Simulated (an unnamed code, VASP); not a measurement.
# Ti47In16P16 in two plane-wave programs

Wanted: the spread between two codes on one cell, functional and k mesh. The structure shown is the end of the VASP relaxation below.

Main program and level: unnamed code; plane waves, with VASP 6.6.1 beside it; single point at PBE.

In doubt: too few empty bands were carried, so the values of those runs are not to be relied on.

## Step 1: The structure

The cell holds 79 atoms: 16 In, 47 Ti and 16 P. Cell: a = 12.959 Å, b = 12.959 Å, c = 12.959 Å, α = 60.0°, β = 60.0°, γ = 60.0°. It derives from Ti3InP. As first built, before any earlier steps moved the atoms (in the runner's words): sites of the InCo3N structure (space group 221) filled with other elements, volume scaled by an estimate. Nearest the centre at fractional (0.000, 0.000, 0.250): P64 at 1.15 Å, P76 at 1.15 Å, In8 at 3.12 Å, In10 at 3.12 Å, In1 at 3.12 Å, In4 at 3.12 Å, Ti44 at 3.17 Å, Ti60 at 3.17 Å.

## Step 2: VASP: relaxation, PBE

This run makes the geometry at which the two programs are then compared.

Lines of VASP's logs that name or quote its potential files are left out.

Input file INCAR:

```
SYSTEM = Ti47In16P16
PREC = Normal
ENCUT = 300
EDIFF = 1E-05
NELM = 120
ISMEAR = 1
SIGMA = 0.2
LREAL = Auto
ALGO = Fast
GGA = PE
LORBIT = 11
LWAVE = False
LCHARG = .TRUE.
IBRION = 2
NSW = 50
ISIF = 2
EDIFFG = -0.03
POTIM = 0.25
MAXMIX = 40
ISYM = 2
```

Input file POSCAR:

```
Ti47In16P16
1.0
    0.0000000000      9.1633453034      9.1633453034
    9.1633453034      0.0000000000      9.1633453034
    9.1633453034      9.1633453034      0.0000000000
In Ti P
16 47 16
Direct
    0.0000000000      0.0000000000      0.9984498230
    0.4998288118      0.0031239443      0.9985236219
    0.0031239443      0.4998288118      0.9985236219
    0.0000000000      0.0000000000      0.5015501770
    0.2514763781      0.2514763781      0.2468760557
    0.5000000000      0.5000000000      0.0023662474
    0.5001711882      0.9968760557      0.5014763781
    0.7484498230      0.2515501770      0.2500000000
    0.9968760557      0.5001711882      0.5014763781
    0.2515501770      0.7484498230      0.2500000000
    0.2514763781      0.2514763781      0.7501711882
    0.5000000000      0.5000000000      0.4976337526
    0.7485236219      0.7485236219      0.2531239443
    0.7523662474      0.2476337526      0.7500000000
    0.2476337526      0.7523662474      0.7500000000
    0.7485236219      0.7485236219      0.7498288118
    0.5000000000      0.0000000000      0.2500000000
    0.0000000000      0.5000000000      0.2500000000
    0.0000000000      0.0000000000      0.7500000000
    0.2500000000      0.2500000000      0.5000000000
    0.5000000000      0.5000000000      0.2500000000
    0.5000000000      0.0000000000      0.7500000000
    0.7519647541      0.2480352459      0.4980352459
    0.0000000000      0.5000000000      0.7500000000
    0.2480352459      0.7519647541      0.4980352459
    0.2351406523      0.2351406523      0.0148593477
    0.5000000000      0.5000000000      0.7500000000
    0.7648593477      0.7648593477      0.4851406523
    0.7519647541      0.2480352459      0.0019647541
    0.2480352459      0.7519647541      0.0019647541
    0.7500000000      0.7500000000      0.0000000000
    0.0189410914      0.2454207767      0.0045792233
    0.5125185838      0.2587240609      0.9912759391
    0.0048270236      0.7551757251      0.9953079248
    0.9951729764      0.2448242749      0.5046920752
    0.2546920752      0.5053106734      0.2451729764
    0.4946893266      0.7453079248      0.0051757251
    0.5053106734      0.2546920752      0.4948242749
    0.7453079248      0.4946893266      0.2548270236
    0.9810589086      0.7545792233      0.4954207767
    0.2454207767      0.0189410914      0.2310589086
    0.2587240609      0.5125185838      0.7374814162
    0.4874814162      0.7412759391      0.5087240609
    0.7545792233      0.9810589086      0.2689410914
    0.7412759391      0.4874814162      0.7625185838
    0.2448242749      0.9951729764      0.7553106734
    0.7551757251      0.0048270236      0.7446893266
    0.2454207767      0.0189410914      0.0045792233
    0.7551757251      0.0048270236      0.9953079248
    0.2587240609      0.5125185838      0.9912759391
    0.2448242749      0.9951729764      0.5046920752
    0.5053106734      0.2546920752      0.2451729764
    0.7453079248      0.4946893266      0.0051757251
    0.7545792233      0.9810589086      0.4954207767
    0.0189410914      0.2454207767      0.2310589086
    0.2546920752      0.5053106734      0.4948242749
    0.4946893266      0.7453079248      0.2548270236
    0.5125185838      0.2587240609      0.7374814162
    0.7412759391      0.4874814162      0.5087240609
    0.9810589086      0.7545792233      0.2689410914
    0.9951729764      0.2448242749      0.7553106734
    0.4874814162      0.7412759391      0.7625185838
    0.0048270236      0.7551757251      0.7446893266
    0.0626634650      0.0626634650      0.1873365350
    0.6310954292      0.1180279808      0.1319720192
    0.1180279808      0.6310954292      0.1319720192
    0.1259939962      0.1259939962      0.6240060038
    0.3740060038      0.3740060038      0.3759939962
    0.6259939962      0.6259939962      0.1240060038
    0.6310954292      0.1180279808      0.6189045708
    0.8819720192      0.3689045708      0.3680279808
    0.1180279808      0.6310954292      0.6189045708
    0.3689045708      0.8819720192      0.3680279808
    0.3672495799      0.3672495799      0.8827504201
    0.6327504201      0.6327504201      0.6172495799
    0.9373365350      0.9373365350      0.3126634650
    0.8819720192      0.3689045708      0.8810954292
    0.3689045708      0.8819720192      0.8810954292
    0.8740060038      0.8740060038      0.8759939962
```

Input file KPOINTS:

```
Automatic mesh
0
Gamma
2 2 2
0 0 0
```

The projector-augmented-wave data sets are In, Ti and P (PBE family, release 64).

Launch:

```sh
$ export OMP_NUM_THREADS=5
$ mpirun -np 1 vasp_std
```

Numbers of over 12 decimals in the logs are rounded to 6 here.

Output:

```text
[banner, memory and clock lines left out]
running    1 mpi-ranks, on    1 nodes
[...]
Offloading initialized ...    1 GPUs detected
[...]
LDA part: xc-table for (Slater+PW92), standard interpolation
 POSCAR, INCAR and KPOINTS ok, starting setup
[...]
entering main loop
       N       E                     dE             d eps       ncg     rms          rms(c)
DAV:   1     0.146290419040E+04    0.14629E+04   -0.72503E+04  1584   0.870E+02
DAV:   2    -0.246318540695E+03   -0.17092E+04   -0.16587E+04  1584   0.251E+02
DAV:   3    -0.593748479720E+03   -0.34743E+03   -0.33698E+03  2392   0.106E+02
DAV:   4    -0.616101574869E+03   -0.22353E+02   -0.21852E+02  2152   0.286E+01
[...]
RMM:  40    -0.521162575400E+03    0.11173E-04    0.10917E-04   429   0.106E-03    0.703E-04
RMM:  41    -0.521162564709E+03    0.10691E-04    0.10486E-04   421   0.107E-03    0.742E-04
RMM:  42    -0.521162555078E+03    0.96308E-05    0.94531E-05   416   0.108E-03
   1 F= -.52116256E+03 E0= -.52117651E+03  d E =-.521163E+03
[... from here on, the cycles between the ionic steps are left out ...]
  24 F= -.52149239E+03 E0= -.52149819E+03  d E =-.204260E-01
  25 F= -.52150196E+03 E0= -.52150768E+03  d E =-.299954E-01
  26 F= -.52151543E+03 E0= -.52152130E+03  d E =-.134663E-01
  27 F= -.52151899E+03 E0= -.52152499E+03  d E =-.170313E-01
  28 F= -.52152357E+03 E0= -.52152975E+03  d E =-.457801E-02
  29 F= -.52152402E+03 E0= -.52153026E+03  d E =-.502605E-02
  30 F= -.52152662E+03 E0= -.52153288E+03  d E =-.260222E-02
  31 F= -.52152744E+03 E0= -.52153369E+03  d E =-.342006E-02
  32 F= -.52152758E+03 E0= -.52153379E+03  d E =-.356058E-02
  33 F= -.52152920E+03 E0= -.52153558E+03  d E =-.162423E-02
 trial-energy change:   -0.001624  1 .order   -0.001689   -0.002116   -0.001261
 step:   7.8080(harm=  7.8080)  dis= 0.00523  next Energy=  -521.530197 (dE=-0.262E-02)
 reached required accuracy - stopping structural energy minimisation
```

From OUTCAR (step 2):

```text
  FREE ENERGIE OF THE ION-ELECTRON SYSTEM (eV)
  ---------------------------------------------------
  free  energy   TOTEN  =      -521.5292016489 eV

  energy  without entropy=     -521.5483385995  energy(sigma->0) =     -521.53558063

 reached required accuracy - stopping structural energy minimisation
```

The data sets In and Ti keep the semicore shell frozen, which is cheaper and a little less accurate. The run keeps the 16 symmetry operations of its start, so it cannot find a distortion of lower symmetry.

(Continued in part 2 of 2.)

[Lines on the potential files, build, host, timing and source positions are cut from VASP's logs without a mark.]

[Logs are printed without paths, hosts, clocks, repeated set-up lines and the standing remarks that a program may print on its own settings, such as how far it seeks lower states.]

[Hosts, paths, dates, database ids (printed as entryN), source tags and the programs' standing remarks are cut or masked in the printed files.]

[The remark on too few empty bands rests on warnings of the unnamed-code runs; the VASP runs of these pairs gave none.]
